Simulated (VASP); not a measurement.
# Na8Cd4Cl15 (a cell with a defect) in VASP: electric field gradients with PBEsol

Aim: the electric field gradients of Na8Cd4Cl15 (a cell with a defect) with PBEsol.

All numbers are computed with VASP 6.6.1; they aren't measurements. Logs are shortened: lines on timing, memory, paths and dates and some standing lists are left out, and cuts for length are marked.

## 1. The cell of the first run

The cell holds a defect, 27 atoms: a = 6.983 Å, b = 11.869 Å, c = 7.833 Å, α = 90.00°, β = 90.00°, γ = 90.00°.

## 2. Electric field gradients, PBEsol, collinear spin

INCAR

```
SYSTEM = Na8Cd4Cl15
  ALGO = Normal
  EDIFF = 1E-8
  ENCUT = 520
  GGA = PS
  ISIF = 2
  ISMEAR = 0
  ISPIN = 2
  LASPH = .True.
  LCHARG = .False.
  LEFG = .True.
  LORBIT = 11
  LREAL = Auto
  LWAVE = .False.
  MAGMOM = 0 0.01 0 0 0 0.01 0.01 0 0 0.01 0.15 0 0.04 0.04 0 0 0 0 0 0 0.04 0.04 0 0 0.01 0 0
  NBANDS = 128
  NELM = 150
  NUPDOWN = 1.0
  PREC = Accurate
  SIGMA = 0.01
```

KPOINTS

```
k-points
0
Gamma
  1 1 1
  0 0 0
```

POSCAR

```
Na8Cd4Cl15
1.0
    6.9828177261      0.0000000000      0.0000000000
    0.0000000000     11.8686203615      0.0000000000
    0.0000000000      0.0000000000      7.8329796640
Na Cd Cl
8 4 15
Direct
    0.0613170158      0.7080710804      0.2533337474
    0.9402212262      0.3153126490      0.2426260217
    0.4267233107      0.1935108284      0.2405523371
    0.5536776249      0.7897058508      0.2558512621
    0.0630511815      0.7064816853      0.7460995566
    0.9404910813      0.3115906343      0.7527596082
    0.4277003307      0.1972774465      0.7562491739
    0.5539153204      0.7894463738      0.7439878029
    0.5053159189      0.5012432850      0.0004004652
   -0.0125540211      0.0042807235     -0.0003203040
    0.5278671783      0.4786025142      0.5016868654
    0.0013489344      0.0064753706      0.4998695986
    0.7528821769      0.5612529666      0.2436221144
    0.2886359481      0.4216200739      0.2468140470
    0.1528018889      0.1900984192     -0.0019598665
    0.8239696821      0.8185648583      0.0008729812
    0.6638337012      0.3086520696     -0.0036766360
    0.3333482257      0.6894634028      0.0014839480
    0.2299787983      0.9372868161      0.2511022524
    0.7710860661      0.0855027367      0.2602921697
    0.7461654024      0.5672312115      0.7577762405
    0.2803602848      0.4264249449      0.7542102995
    0.1609098668      0.2011817378      0.4998354126
    0.8341675684      0.8156802137      0.4988992651
    0.3434509451      0.6741166563      0.4983605096
    0.2273918145      0.9345662742      0.7483336647
    0.7681040061      0.0824724592      0.7387766113
```

Potentials or basis: VASP PAW PBE potentials, release 64 (Na_pv, Cd, Cl).

Started as:

```bash
$ cat potpaw_PBE.64/Na_pv/POTCAR potpaw_PBE.64/Cd/POTCAR potpaw_PBE.64/Cl/POTCAR > POTCAR
$ mpirun -np 1 vasp_std > vasp.out
```

OUTCAR:

```text
SYSTEM = Na8Cd4Cl15
   EDIFF = 1E-8
   ENCUT = 520
   GGA = PS
   ISIF = 2
   ISMEAR = 0
   ISPIN = 2
   LASPH = .True.
   LORBIT = 11
   LREAL = Auto
   NELM = 150
   NUPDOWN = 1.0
   PREC = Accurate

 ion  position               nearest neighbor table
   1  0.061  0.708  0.253-
   2  0.940  0.315  0.243-
   3  0.427  0.194  0.241-  15 2.70  20 2.73
   4  0.554  0.790  0.256-
   5  0.063  0.706  0.746-
   6  0.940  0.312  0.753-  17 2.72
   7  0.428  0.197  0.756-  15 2.70
   8  0.554  0.789  0.744-
   9  0.505  0.501  0.000-  18 2.54  17 2.54  14 2.63  22 2.64  21 2.66  13 2.67
  10  0.987  0.004  1.000-  16 2.48  15 2.49  26 2.71  19 2.72  20 2.72  27 2.72
  11  0.528  0.479  0.502-  25 2.65  14 2.69  22 2.70  21 2.73  13 2.74
  12  0.001  0.006  0.500-  24 2.55  23 2.57  27 2.64  20 2.64  26 2.65  19 2.65
  13  0.753  0.561  0.244-   9 2.67  11 2.74
  14  0.289  0.422  0.247-   9 2.63  11 2.69
  15  0.153  0.190  0.998-  10 2.49   3 2.70   7 2.70
  16  0.824  0.819  0.001-  10 2.48
  17  0.664  0.309  0.996-   9 2.54   6 2.72
  18  0.333  0.689  0.001-   9 2.54
  19  0.230  0.937  0.251-  12 2.65  10 2.72
  20  0.771  0.086  0.260-  12 2.64  10 2.72   3 2.73
  21  0.746  0.567  0.758-   9 2.66  11 2.73
  22  0.280  0.426  0.754-   9 2.64  11 2.70
  23  0.161  0.201  0.500-  12 2.57
  24  0.834  0.816  0.499-  12 2.55
  25  0.343  0.674  0.498-  11 2.65
  26  0.227  0.935  0.748-  12 2.65  10 2.71
  27  0.768  0.082  0.739-  12 2.64  10 2.72

  LATTYP: Found a simple orthorhombic cell.
 ALAT       =     6.9828177261
 B/A-ratio  =     1.1217505556
 C/A-ratio  =     1.6996892697

  Lattice vectors:

 A1 = (  -6.9828177261,   0.0000000000,   0.0000000000)
 A2 = (   0.0000000000,   0.0000000000,   7.8329796640)
 A3 = (   0.0000000000,  11.8686203615,   0.0000000000)

Analysis of symmetry for initial positions (statically):
=====================================================================
 Subroutine PRICEL returns:
 Original cell was already a primitive cell.

 Routine SETGRP: Setting up the symmetry group for a
[... 472 lines left out ...]
  energy-cutoff  :      520.00
  volume of cell :      649.17
      direct lattice vectors                 reciprocal lattice vectors
     6.982817726  0.000000000  0.000000000     0.143208664  0.000000000  0.000000000
     0.000000000 11.868620361  0.000000000     0.000000000  0.084255791  0.000000000
     0.000000000  0.000000000  7.832979664     0.000000000  0.000000000  0.127665338

 POSITION                                       TOTAL-FORCE (eV/Angst)
 -----------------------------------------------------------------------------------
      0.42817      8.40383      1.98436         0.001340     -0.005262      0.001833
      6.56539      3.74233      1.90048        -0.001047     -0.002939      0.004110
      2.97973      2.29671      1.88424         0.000514     -0.000413      0.005241
      3.86623      9.37272      2.00408        -0.000106      0.003556      0.000804
      0.44027      8.38496      5.84418         0.000042     -0.003460     -0.001244
      6.56728      3.69815      5.89635        -0.002523     -0.001470     -0.005196
[... 19 lines left out ...]
      1.58784     11.09201      5.86168         0.028395     -0.014613      0.001403
      5.36353      0.97883      5.78682        -0.031495      0.013163      0.006259
 -----------------------------------------------------------------------------------
    total drift:                                0.003498      0.000212     -0.001509

  FREE ENERGIE OF THE ION-ELECTRON SYSTEM (eV)
  ---------------------------------------------------
  free  energy   TOTEN  =       -83.2623203894 eV

  energy  without entropy=      -83.2623203894  energy(sigma->0) =      -83.26232039

 Electric field gradients (V/A^2)
---------------------------------------------------------------------
 ion       V_xx      V_yy      V_zz      V_xy      V_xz      V_yz
---------------------------------------------------------------------
   1      -3.322     4.005    -0.682    -1.080     0.687    -0.653
   2      -3.732     0.541     3.191    -1.771    -5.862    -0.109
   3      -4.808     2.908     1.900     3.956     1.394     2.122
   4      -2.707     5.759    -3.051    -1.258    -0.165     0.953
   5      -3.225     3.633    -0.408    -1.531    -0.481     0.648
   6      -3.821     1.267     2.554    -1.997     6.234    -0.283
[... 19 lines left out ...]
  26       9.591   -22.018    12.427   -35.093     2.704    -6.265
  27       4.867   -17.436    12.570   -44.271    -4.328    -8.564
---------------------------------------------------------------------

 Electric field gradients after diagonalization (V/A^2)
 (convention: |V_zz| > |V_xx| > |V_yy|)
----------------------------------------------------------------------
 ion       V_xx      V_yy      V_zz     asymmetry (V_yy - V_xx)/ V_zz
----------------------------------------------------------------------
   1      -3.599    -0.674     4.273       0.684
   2       6.641     0.758    -7.399       0.795
   3       6.075     0.428    -6.503       0.868
   4      -3.157    -2.888     6.045       0.044
   5      -3.588    -0.492     4.080       0.759
   6       6.682     1.220    -7.902       0.691
[... 19 lines left out ...]
  26      33.793    11.161   -44.954       0.503
  27      39.501    13.785   -53.286       0.483
----------------------------------------------------------------------

           NMR quadrupolar parameters

 Cq : quadrupolar parameter    Cq=e*Q*V_zz/h
 eta: asymmetry parameters     (V_yy - V_xx)/ V_zz
 Q  : nuclear electric quadrupole moment in mb (millibarn)
----------------------------------------------------------------------
 ion       Cq(MHz)       eta       Q (mb)
----------------------------------------------------------------------
   1       0.010       0.684       1.000
   2      -0.018       0.795       1.000
   3      -0.016       0.868       1.000
   4       0.015       0.044       1.000
   5       0.010       0.759       1.000
   6      -0.019       0.691       1.000
[... 19 lines left out ...]
  26      -0.109       0.503       1.000
  27      -0.129       0.483       1.000
----------------------------------------------------------------------

 total charge

# of ion       s       p       d       tot
------------------------------------------
    1        0.041   5.980   0.000   6.021
    2        0.043   5.976   0.000   6.019
    3        0.043   5.980   0.000   6.023
    4        0.041   5.980   0.000   6.021
    5        0.040   5.979   0.000   6.020
    6        0.044   5.977   0.000   6.021
[... 19 lines left out ...]
   26        1.584   3.523   0.000   5.106
   27        1.585   3.524   0.000   5.109
--------------------------------------------------
tot         25.553 101.794  38.438 165.785

 magnetization (x)

# of ion       s       p       d       tot
------------------------------------------
    1        0.002   0.000   0.000   0.002
    2        0.006   0.001   0.000   0.007
    3        0.003   0.001   0.000   0.003
    4        0.001   0.000   0.000   0.001
    5        0.002   0.000   0.000   0.002
    6        0.006   0.001   0.000   0.007
[... 19 lines left out ...]
   26        0.001   0.001   0.000   0.002
   27        0.003  -0.001   0.000   0.002
--------------------------------------------------
tot          0.259   0.118  -0.000   0.377
```

OSZICAR:

```text
N       E                     dE             d eps       ncg     rms          rms(c)
DAV:   1     0.218169332841E+04    0.21817E+04   -0.96590E+04   512   0.161E+03
DAV:   2     0.234233689569E+03   -0.19475E+04   -0.18552E+04   568   0.418E+02
[... 16 lines left out ...]
DAV:  19    -0.832623202479E+02   -0.55072E-07   -0.10267E-06   576   0.280E-03    0.148E-03
DAV:  20    -0.832623203150E+02   -0.67084E-07   -0.20663E-07   528   0.136E-03    0.159E-03
DAV:  21    -0.832623203463E+02   -0.31338E-07   -0.19408E-08   408   0.522E-04    0.101E-03
DAV:  22    -0.832623203756E+02   -0.29257E-07   -0.33560E-08   448   0.615E-04    0.248E-04
DAV:  23    -0.832623203881E+02   -0.12515E-07   -0.90274E-09   336   0.340E-04    0.335E-04
DAV:  24    -0.832623203894E+02   -0.13097E-08   -0.22844E-09   344   0.250E-04
   1 F= -.83262320E+02 E0= -.83262320E+02  d E =-.265296E-38  mag=     1.0000
```

Run time: 7.7 min. Hardware: 1 thread of Intel Xeon Platinum 8259CL at 2.50GHz (Skylake/Cascade Lake), shared host; peak memory 0.86 GiB.

Results:

```
Free energy                                           : -83.2623 eV
Pressure                                              : 1.1 GPa
Largest force                                         : 0.049 eV/Å
Net moment                                            : 1.00 μB per cell
Site moments                                          : Na +0.00, +0.01 (each value once); Cd +0.01, +0.18 (each value once); Cl +0.03, +0.00, +0.01 (each value once) μB
Largest electric field gradient by atom               : Na +4.3, -7.4, -6.5, +6.0, +4.1, -7.9, +6.6, +5.0; Cd -49.9, -100.2, -24.9, -41.6; Cl -41.3, -52.4, +78.4, +89.6, +47.6, +68.6, -43.1, -53.5, -45.0, -51.5, +51.0, +65.5, +54.3, -53.3 (each value once) V/Å²
Valence electrons inside the program's atomic spheres : Na 6.02; Cd 10.22, 10.21 (each value once); Cl 5.10, 5.11, 5.14, 5.12, 5.13 (each value once)
```

Forces in eV/Å, atoms in the order of the input:
```
Na   0.001 -0.005  0.002
Na  -0.001 -0.003  0.004
Na   0.001  0.000  0.005
Na   0.000  0.004  0.001
Na   0.000 -0.003 -0.001
Na  -0.003 -0.001 -0.005
Na   0.001  0.005 -0.005
Na  -0.001  0.007 -0.001
Cd   0.003  0.010  0.000
Cd  -0.002  0.009 -0.002
Cd   0.020 -0.023 -0.001
Cd   0.012  0.002 -0.002
Cl   0.023  0.012  0.001
Cl  -0.032 -0.013  0.003
Cl   0.021  0.037  0.000
Cl  -0.025 -0.042  0.001
Cl   0.018 -0.037  0.002
Cl  -0.019  0.032  0.000
Cl   0.030 -0.014  0.001
Cl  -0.025  0.013 -0.004
Cl   0.026  0.010 -0.002
Cl  -0.029 -0.012 -0.001
Cl   0.015  0.033 -0.002
Cl  -0.020 -0.034 -0.001
Cl  -0.012  0.018 -0.001
Cl   0.028 -0.015  0.001
Cl  -0.031  0.013  0.006
```

Electric field gradients, principal values (V/Å²):
```tsv
atom	least	middle	greatest (by size)
1 Na	-0.674	-3.599	4.273
2 Na	0.758	6.641	-7.399
3 Na	0.428	6.075	-6.503
4 Na	-2.888	-3.157	6.045
5 Na	-0.492	-3.588	4.080
6 Na	1.220	6.682	-7.902
7 Na	-0.154	-6.409	6.563
8 Na	-2.364	-2.668	5.032
9 Cd	10.106	39.816	-49.922
10 Cd	26.365	73.820	-100.186
11 Cd	5.953	18.977	-24.930
12 Cd	6.200	35.400	-41.600
13 Cl	17.630	23.713	-41.343
14 Cl	22.582	29.797	-52.379
15 Cl	-32.540	-45.877	78.417
16 Cl	-40.904	-48.701	89.605
17 Cl	-16.980	-30.597	47.577
18 Cl	-31.885	-36.762	68.646
19 Cl	10.461	32.677	-43.138
20 Cl	13.177	40.309	-53.486
21 Cl	18.253	26.778	-45.032
22 Cl	18.721	32.759	-51.480
23 Cl	-5.263	-45.736	50.999
24 Cl	-26.440	-39.014	65.453
25 Cl	-23.203	-31.071	54.274
26 Cl	11.161	33.793	-44.954
27 Cl	13.785	39.501	-53.286
```

Caveat: the k points lie up to 0.90 Å⁻¹ apart; without QUAD_EFG the Cq values of the log hold for a quadrupole moment of 1 mb, not for the nuclei; the PAW data sets were made with another functional, which shifts forces and pressure a little; the total moment is fixed, so each spin has its own Fermi level.
